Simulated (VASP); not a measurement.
# CsAuBr3: what each functional gives, and what it costs, part 3 of 5

How does the gap of CsAuBr3 depend on the functional? The start is a cell from a database of measured crystal structures.

VASP 6.6.1, plane waves and PAW; the level of theory is named at each step.

Still holding for the runs below: Spin-orbit coupling is off here; with elements this heavy it splits and shifts levels by tenths of an eV or more.

So far, least gap on mesh and path (eV): step 2 (bands, level LDA, k 3×3×3) 0.857; step 3 (bands, level r2SCAN, k 3×3×3) 0.931.

**5. Bands with TPSS, k 3×3×3**

This step: TPSS; plane waves and PAW (Cs_sv, Au, Br) (VASP 6.6.1).

TPSS is an older meta-GGA.

INCAR reads:

```
SYSTEM = CsAuBr3
PREC = Accurate
ENCUT = 400
EDIFF = 1E-06
NELM = 100
ISMEAR = 0
SIGMA = 0.02
LREAL = .FALSE.
ALGO = Normal
METAGGA = TPSS
LASPH = .TRUE.
NBANDS = 65
LORBIT = 11
LWAVE = .FALSE.
LCHARG = .FALSE.
KPAR = 2
NCORE = 4
```

POSCAR reads:

```
CsAuBr3
1.0
   -3.8796000000      3.8796000000      5.6539500000
    3.8796000000     -3.8796000000      5.6539500000
    3.8796000000      3.8796000000     -5.6539500000
Cs Au Br
2 2 6
Direct
    0.7500000000      0.2500000000      0.5000000000
    0.2500000000      0.7500000000      0.5000000000
    0.0000000000      0.0000000000      0.0000000000
    0.5000000000      0.5000000000      0.0000000000
    0.2220000000      0.2220000000      0.4440000000
    0.2220000000      0.7780000000      0.0000000000
    0.7780000000      0.7780000000      0.5560000000
    0.7780000000      0.2220000000      0.0000000000
    0.7122000000      0.7122000000      0.0000000000
    0.2878000000      0.2878000000      0.0000000000
```

KPOINTS reads:

```
Automatic mesh
0
Gamma
3 3 3
0 0 0
```

KPOINTS_OPT reads:

```
Line mode
12
Line-mode
Reciprocal
  0.00000000   0.00000000   0.00000000 GAMMA
  0.00000000   0.00000000   0.50000000 X

  0.00000000   0.00000000   0.50000000 X
 -0.23541817   0.23541817   0.50000000 Y

 -0.23541817   0.23541817   0.50000000 Y
 -0.36770908   0.36770908   0.36770908 S

 -0.36770908   0.36770908   0.36770908 S
  0.00000000   0.00000000   0.00000000 GAMMA

  0.00000000   0.00000000   0.00000000 GAMMA
  0.50000000   0.50000000  -0.50000000 Z

  0.50000000   0.50000000  -0.50000000 Z
  0.36770908   0.63229092  -0.36770908 S1

  0.36770908   0.63229092  -0.36770908 S1
  0.00000000   0.50000000   0.00000000 N

  0.00000000   0.50000000   0.00000000 N
  0.25000000   0.25000000   0.25000000 P

  0.25000000   0.25000000   0.25000000 P
  0.50000000   0.50000000  -0.23541817 Y1

  0.50000000   0.50000000  -0.23541817 Y1
  0.50000000   0.50000000  -0.50000000 Z

  0.00000000   0.00000000   0.50000000 X
  0.25000000   0.25000000   0.25000000 P
```

The projector-augmented-wave data sets are Cs_sv, Au and Br (PBE family, release 64).

On the command line:

```sh
mpirun -np 8 vasp_std
```

Log:

```text
[... set-up lines as in an earlier step ...]
 entering main loop
       N       E                     dE             d eps       ncg     rms          rms(c)
DAV:   1     0.406320477501E+03    0.40632E+03   -0.29438E+04   780   0.876E+02
DAV:   2    -0.595171077897E+02   -0.46584E+03   -0.44097E+03   975   0.197E+02
DAV:   3    -0.971568773843E+02   -0.37640E+02   -0.37367E+02   936   0.590E+01
DAV:   4    -0.975875946465E+02   -0.43072E+00   -0.43020E+00   912   0.712E+00
[...]
DAV:  15    -0.933333240525E+02   -0.21884E-04   -0.47716E-05   854   0.245E-02    0.329E-03
DAV:  16    -0.933333267540E+02   -0.27015E-05   -0.48128E-06   880   0.784E-03    0.291E-03
DAV:  17    -0.933333273367E+02   -0.58269E-06   -0.78874E-07   662   0.332E-03
   1 F= -.93333327E+02 E0= -.93333327E+02  d E =-.770534E-30
 Start KPOINTS_OPT (optional k-point list driver)
k-point batch [1-6\132]
       N       E                     dE             ncg
DAV:   1     0.600257658238E+03   -0.10144E+04      780
DAV:   2    -0.224256904246E+04   -0.28428E+04      995
DAV:   3    -0.247004494548E+04   -0.22748E+03      920
DAV:   4    -0.247269963196E+04   -0.26547E+01      904
DAV:   5    -0.247272935835E+04   -0.29726E-01      936
DAV:   6    -0.247273003529E+04   -0.67694E-03      912
DAV:   7    -0.247273005692E+04   -0.21632E-04      952
DAV:   8    -0.247273005756E+04   -0.63423E-06      704
[...]
k-point batch [127-132\132]
       N       E                     dE             ncg
DAV:   1     0.570580573699E+03   -0.75622E+04      780
DAV:   2    -0.228090646409E+04   -0.28515E+04      981
DAV:   3    -0.249267417519E+04   -0.21177E+03      944
DAV:   4    -0.249503988515E+04   -0.23657E+01      944
DAV:   5    -0.249506703615E+04   -0.27151E-01      976
DAV:   6    -0.249506766208E+04   -0.62593E-03      952
DAV:   7    -0.249506768264E+04   -0.20563E-04      968
DAV:   8    -0.249506768318E+04   -0.53440E-06      736
```

Wall time 6.7 min (8 MPI ranks of Intel Xeon 6975P-C (Granite Rapids), shared host); peak memory 2.3 GiB.

OUTCAR, selected parts (step 5):

```text
  Total        5.2721893      5.2721893      5.0392885      0.0000000      0.0000000      0.0000000
  in kB       24.8150822     24.8150822     23.7188673      0.0000000      0.0000000      0.0000000
  external PRESSURE =      24.4496772 kB  Pullay stress =       0.0000000 kB

 POSITION                                       TOTAL-FORCE (eV/Angst)
 -----------------------------------------------------------------------------------
      0.00000      3.87960      2.82698        -0.000000      0.000000     -0.000000
      3.87960      0.00000      2.82698        -0.000000      0.000000     -0.000000
      0.00000      0.00000      0.00000        -0.000000      0.000000     -0.000000
      0.00000      0.00000      5.65395        -0.000000      0.000000     -0.000000
      1.72254      1.72254      0.00000         0.502200      0.502200     -0.000000
      2.15706     -2.15706      5.65395        -0.502200      0.502200     -0.000000
      2.15706      2.15706      5.65395        -0.502200     -0.502200      0.000000
     -2.15706      2.15706      5.65395         0.502200     -0.502200     -0.000000
      0.00000      0.00000      8.05349        -0.000000      0.000000      0.501964
      0.00000      0.00000      3.25441        -0.000000      0.000000     -0.501964
 -----------------------------------------------------------------------------------
    total drift:                                0.000000      0.000000      0.000000

  FREE ENERGIE OF THE ION-ELECTRON SYSTEM (eV)
  ---------------------------------------------------
  free  energy   TOTEN  =       -93.3333273367 eV

  energy  without entropy=      -93.3333273367  energy(sigma->0) =      -93.33332734

[... 2 parts as in an earlier step ...]

[... 1 further part left out ...]
[key lines of the parts left out:]
E-fermi :   0.8553
```

At this level the cell is under a pressure of 2.4 GPa, so at these settings it is away from equilibrium.

The electronic bands at the labelled points (eV, zero at the valence-band top; v1 is the highest filled band, c1 the lowest empty one):

| point | v4 | v3 | v2 | v1 | c1 | c2 | c3 | c4 |
| --- | --- | --- | --- | --- | --- | --- | --- | --- |
| Γ | -0.75 | -0.66 | -0.56 | -0.56 | 1.73 | 3.07 | 4.77 | 5.09 |
| 0.45 of the way | -0.90 | -0.68 | -0.58 | -0.30 | 1.37 | 3.32 | 5.21 | 5.48 |
| X | -1.11 | -0.92 | -0.78 | -0.60 | 1.85 | 4.58 | 5.90 | 5.99 |
| 0.45 of the way | -1.04 | -0.93 | -0.77 | -0.63 | 1.67 | 4.62 | 5.41 | 6.08 |
| Y | -0.92 | -0.74 | -0.68 | -0.46 | 1.26 | 4.79 | 4.87 | 6.31 |
| 0.55 of the way | -0.89 | -0.73 | -0.68 | -0.48 | 1.24 | 4.67 | 4.80 | 6.19 |
| S | -0.88 | -0.73 | -0.68 | -0.58 | 1.27 | 4.62 | 4.74 | 6.11 |
| 0.45 of the way | -0.88 | -0.70 | -0.62 | 0.00 | 0.94 | 3.39 | 5.05 | 5.57 |
| Γ | -0.75 | -0.66 | -0.56 | -0.56 | 1.73 | 3.07 | 4.77 | 5.09 |
| 0.45 of the way | -0.82 | -0.76 | -0.68 | -0.68 | 1.73 | 3.18 | 5.03 | 5.62 |
| Z | -1.20 | -0.77 | -0.69 | -0.69 | 1.72 | 4.51 | 5.80 | 5.98 |
| 0.45 of the way | -1.04 | -0.80 | -0.70 | -0.69 | 1.61 | 4.54 | 5.49 | 5.88 |
| S1 | -0.88 | -0.73 | -0.68 | -0.58 | 1.27 | 4.62 | 4.74 | 6.11 |
| 0.45 of the way | -0.95 | -0.78 | -0.67 | -0.27 | 1.01 | 4.20 | 4.31 | 6.06 |
| N | -0.90 | -0.85 | -0.67 | -0.10 | 0.86 | 3.81 | 4.04 | 5.85 |
| 0.45 of the way | -0.97 | -0.87 | -0.73 | -0.71 | 1.35 | 4.02 | 4.49 | 6.11 |
| P | -1.11 | -0.93 | -0.78 | -0.78 | 1.69 | 4.37 | 5.29 | 6.50 |
| 0.45 of the way | -1.06 | -0.93 | -0.80 | -0.69 | 1.62 | 4.45 | 5.05 | 6.21 |
| Y1 | -0.92 | -0.74 | -0.68 | -0.46 | 1.26 | 4.79 | 4.87 | 6.31 |
| 0.45 of the way | -0.84 | -0.71 | -0.71 | -0.69 | 1.43 | 4.59 | 5.23 | 6.02 |
| Z | -1.20 | -0.77 | -0.69 | -0.69 | 1.72 | 4.51 | 5.80 | 5.98 |
| jump to X | -1.11 | -0.92 | -0.78 | -0.60 | 1.85 | 4.58 | 5.90 | 5.99 |
| 0.45 of the way | -1.09 | -0.93 | -0.80 | -0.65 | 1.79 | 4.49 | 5.47 | 6.11 |
| P | -1.11 | -0.93 | -0.78 | -0.78 | 1.69 | 4.37 | 5.29 | 6.50 |

Of the projections kept (Cs, Au, Br), the largest for each band there; the rest of the weight can lie on other orbitals:

| point | v4 | v3 | v2 | v1 | c1 | c2 | c3 | c4 |
| --- | --- | --- | --- | --- | --- | --- | --- | --- |
| Γ | Br 1.00 | Au 0.80 | Br 0.75 | Br 0.75 | Br 0.54 | Au 0.52 | Br 0.54 | Au 0.41 |
| X | Br 0.70 | Br 0.74 | Br 0.54 | Br 0.77 | Br 0.52 | Au 0.52 | Au 0.55 | Cs 0.47 |
| Y | Br 0.90 | Br 0.55 | Br 0.66 | Au 0.56 | Br 0.53 | Au 0.54 | Au 0.55 | Au 0.54 |
| S | Br 1.00 | Br 0.57 | Br 0.59 | Au 0.59 | Br 0.54 | Au 0.56 | Au 0.56 | Br 0.43 |
| Γ | Br 1.00 | Au 0.80 | Br 0.75 | Br 0.75 | Br 0.54 | Au 0.52 | Br 0.54 | Au 0.41 |
| Z | Br 0.67 | Br 1.00 | Br 0.57 | Br 0.57 | Br 0.54 | Au 0.54 | Br 0.42 | Au 0.54 |

The gap is 0.86 eV, indirect. The direct gap lies only 0.013 eV higher. Against LDA that is +0.01 eV; this run took 2.7 times the core time.

**6. Bands with SCAN, k 3×3×3**

This step: SCAN; plane waves and PAW (Cs_sv, Au, Br) (VASP 6.6.1).

SCAN adds the kinetic-energy density; it is numerically more delicate than r2SCAN.

INCAR, as its differences from that of step 5:

```diff
@@ -9,3 +9,3 @@
 ALGO = Normal
-METAGGA = TPSS
+METAGGA = SCAN
 LASPH = .TRUE.
```

POSCAR is that of step 5.

KPOINTS is that of step 5.

KPOINTS_OPT is that of step 5.

On the command line:

```sh
mpirun -np 8 vasp_std
```

Log:

```text
[... set-up lines as in an earlier step ...]
 entering main loop
       N       E                     dE             d eps       ncg     rms          rms(c)
DAV:   1     0.154088222542E+03    0.15409E+03   -0.29873E+04   780   0.888E+02
DAV:   2    -0.325433428596E+03   -0.47952E+03   -0.45354E+03   966   0.200E+02
DAV:   3    -0.365110819958E+03   -0.39677E+02   -0.39364E+02   936   0.606E+01
DAV:   4    -0.365563903532E+03   -0.45308E+00   -0.45244E+00   896   0.731E+00
[...]
DAV:  15    -0.340377141088E+03    0.26027E-05   -0.78362E-07   630   0.385E-03    0.237E-03
DAV:  16    -0.340377138799E+03    0.22887E-05   -0.33533E-07   501   0.205E-03    0.823E-04
DAV:  17    -0.340377138528E+03    0.27100E-06   -0.30331E-08   501   0.713E-04
   1 F= -.34037714E+03 E0= -.34037714E+03  d E =-.158815E-22
 Start KPOINTS_OPT (optional k-point list driver)
k-point batch [1-6\132]
       N       E                     dE             ncg
DAV:   1     0.495883994494E+03   -0.11188E+04      780
DAV:   2    -0.243102695734E+04   -0.29269E+04      995
DAV:   3    -0.266391214435E+04   -0.23289E+03      920
DAV:   4    -0.266648934733E+04   -0.25772E+01      896
DAV:   5    -0.266651295175E+04   -0.23604E-01      944
DAV:   6    -0.266651340003E+04   -0.44827E-03      880
DAV:   7    -0.266651341184E+04   -0.11812E-04      944
DAV:   8    -0.266651341217E+04   -0.33273E-06      648
[...]
k-point batch [127-132\132]
       N       E                     dE             ncg
DAV:   1     0.466392820531E+03   -0.76664E+04      780
DAV:   2    -0.246943043586E+04   -0.29358E+04      973
DAV:   3    -0.268629547587E+04   -0.21687E+03      952
DAV:   4    -0.268857442260E+04   -0.22789E+01      936
DAV:   5    -0.268859634003E+04   -0.21917E-01      976
DAV:   6    -0.268859676316E+04   -0.42312E-03      944
DAV:   7    -0.268859677470E+04   -0.11540E-04      984
DAV:   8    -0.268859677504E+04   -0.34407E-06      736
```

Wall time 8.3 min (8 MPI ranks); peak memory 2.3 GiB.

Parts of OUTCAR (step 6):

```text
  Total        1.9093022      1.9093022      1.1714687      0.0000000     -0.0000000      0.0000000
  in kB        8.9866827      8.9866827      5.5138559      0.0000000     -0.0000000      0.0000000
  external PRESSURE =       7.8290738 kB  Pullay stress =       0.0000000 kB

 POSITION                                       TOTAL-FORCE (eV/Angst)
 -----------------------------------------------------------------------------------
      0.00000      3.87960      2.82698        -0.000000     -0.000000     -0.000000
      3.87960      0.00000      2.82698        -0.000000     -0.000000     -0.000000
      0.00000      0.00000      0.00000        -0.000000     -0.000000     -0.000000
      0.00000      0.00000      5.65395        -0.000000     -0.000000     -0.000000
      1.72254      1.72254      0.00000         0.257161      0.257161      0.000000
      2.15706     -2.15706      5.65395        -0.257161      0.257161     -0.000000
      2.15706      2.15706      5.65395        -0.257161     -0.257161     -0.000000
     -2.15706      2.15706      5.65395         0.257161     -0.257161     -0.000000
      0.00000      0.00000      8.05349        -0.000000     -0.000000      0.091099
      0.00000      0.00000      3.25441        -0.000000     -0.000000     -0.091099
 -----------------------------------------------------------------------------------
    total drift:                                0.000000      0.000000      0.000000

  FREE ENERGIE OF THE ION-ELECTRON SYSTEM (eV)
  ---------------------------------------------------
  free  energy   TOTEN  =      -340.3771385279 eV

  energy  without entropy=     -340.3771385279  energy(sigma->0) =     -340.37713853

[... 2 parts as in an earlier step ...]

[... 1 further part left out ...]
[key lines of the parts left out:]
E-fermi :   0.6177
```

The electronic bands at the labelled points (eV, zero at the valence-band top; v1 is the highest filled band, c1 the lowest empty one):

| point | v4 | v3 | v2 | v1 | c1 | c2 | c3 | c4 |
| --- | --- | --- | --- | --- | --- | --- | --- | --- |
| Γ | -0.84 | -0.71 | -0.64 | -0.64 | 1.89 | 3.15 | 4.90 | 5.30 |
| 0.45 of the way | -0.98 | -0.76 | -0.66 | -0.31 | 1.51 | 3.37 | 5.35 | 5.61 |
| X | -1.20 | -1.00 | -0.86 | -0.68 | 2.01 | 4.63 | 5.91 | 6.12 |
| 0.45 of the way | -1.08 | -1.01 | -0.85 | -0.70 | 1.83 | 4.67 | 5.43 | 6.21 |
| Y | -1.00 | -0.82 | -0.76 | -0.47 | 1.41 | 4.83 | 4.90 | 6.46 |
| 0.55 of the way | -0.98 | -0.81 | -0.76 | -0.49 | 1.39 | 4.71 | 4.84 | 6.35 |
| S | -0.97 | -0.81 | -0.76 | -0.59 | 1.42 | 4.65 | 4.78 | 6.27 |
| 0.45 of the way | -0.93 | -0.78 | -0.70 | 0.00 | 1.08 | 3.42 | 5.14 | 5.72 |
| Γ | -0.84 | -0.71 | -0.64 | -0.64 | 1.89 | 3.15 | 4.90 | 5.30 |
| 0.45 of the way | -0.85 | -0.84 | -0.76 | -0.76 | 1.89 | 3.23 | 5.20 | 5.71 |
| Z | -1.28 | -0.85 | -0.77 | -0.77 | 1.89 | 4.55 | 5.95 | 5.99 |
| 0.45 of the way | -1.06 | -0.88 | -0.78 | -0.77 | 1.77 | 4.58 | 5.54 | 6.03 |
| S1 | -0.97 | -0.81 | -0.76 | -0.59 | 1.42 | 4.65 | 4.78 | 6.27 |
| 0.45 of the way | -1.03 | -0.86 | -0.75 | -0.27 | 1.15 | 4.24 | 4.34 | 6.27 |
| N | -0.95 | -0.93 | -0.74 | -0.09 | 1.00 | 3.86 | 4.05 | 6.05 |
| 0.45 of the way | -1.04 | -0.93 | -0.80 | -0.74 | 1.49 | 4.07 | 4.51 | 6.31 |
| P | -1.20 | -1.00 | -0.86 | -0.86 | 1.84 | 4.43 | 5.30 | 6.64 |
| 0.45 of the way | -1.09 | -1.01 | -0.88 | -0.76 | 1.77 | 4.51 | 5.08 | 6.35 |
| Y1 | -1.00 | -0.82 | -0.76 | -0.47 | 1.41 | 4.83 | 4.90 | 6.46 |
| 0.45 of the way | -0.92 | -0.79 | -0.77 | -0.73 | 1.59 | 4.63 | 5.27 | 6.17 |
| Z | -1.28 | -0.85 | -0.77 | -0.77 | 1.89 | 4.55 | 5.95 | 5.99 |
| jump to X | -1.20 | -1.00 | -0.86 | -0.68 | 2.01 | 4.63 | 5.91 | 6.12 |
| 0.45 of the way | -1.17 | -1.00 | -0.88 | -0.73 | 1.94 | 4.55 | 5.50 | 6.24 |
| P | -1.20 | -1.00 | -0.86 | -0.86 | 1.84 | 4.43 | 5.30 | 6.64 |

Of the projections kept (Cs, Au, Br), the largest for each band there; the rest of the weight can lie on other orbitals:

| point | v4 | v3 | v2 | v1 | c1 | c2 | c3 | c4 |
| --- | --- | --- | --- | --- | --- | --- | --- | --- |
| Γ | Br 1.00 | Au 0.82 | Br 0.75 | Br 0.75 | Br 0.54 | Au 0.50 | Br 0.56 | Cs 0.73 |
| X | Br 0.70 | Br 0.73 | Br 0.54 | Br 0.77 | Br 0.52 | Au 0.52 | Au 0.54 | Cs 0.46 |
| Y | Br 0.89 | Br 0.56 | Br 0.66 | Au 0.58 | Br 0.53 | Au 0.53 | Au 0.54 | Br 0.37 |
| S | Br 1.00 | Br 0.57 | Br 0.60 | Au 0.61 | Br 0.54 | Au 0.55 | Au 0.55 | Br 0.42 |
| Γ | Br 1.00 | Au 0.82 | Br 0.75 | Br 0.75 | Br 0.54 | Au 0.50 | Br 0.56 | Cs 0.73 |
| Z | Br 0.67 | Br 1.00 | Br 0.57 | Br 0.57 | Br 0.54 | Au 0.53 | Br 0.41 | Au 0.53 |

The gap is 1.00 eV, indirect. The direct gap lies only 0.008 eV higher. Against LDA that is +0.15 eV; this run took 3.4 times the core time.

(Continued in part 4 of 5.)

[Lines on the potential files, build, host, timing and source positions are cut from VASP's logs without a mark.]

[Logs are printed without paths, hosts, clocks, repeated set-up lines and the standing remarks that a program may print on its own settings, such as how far it seeks lower states.]

[Hosts, paths, dates, database ids (printed as entryN), source tags and the programs' standing remarks are cut or masked in the printed files.]

[A measured line is paired with the nearest computed mode of its activity, which favours agreement.]

[In band tables of VASP the shares of atoms and orbitals are scaled to a sum of 1 inside the atoms' spheres.]
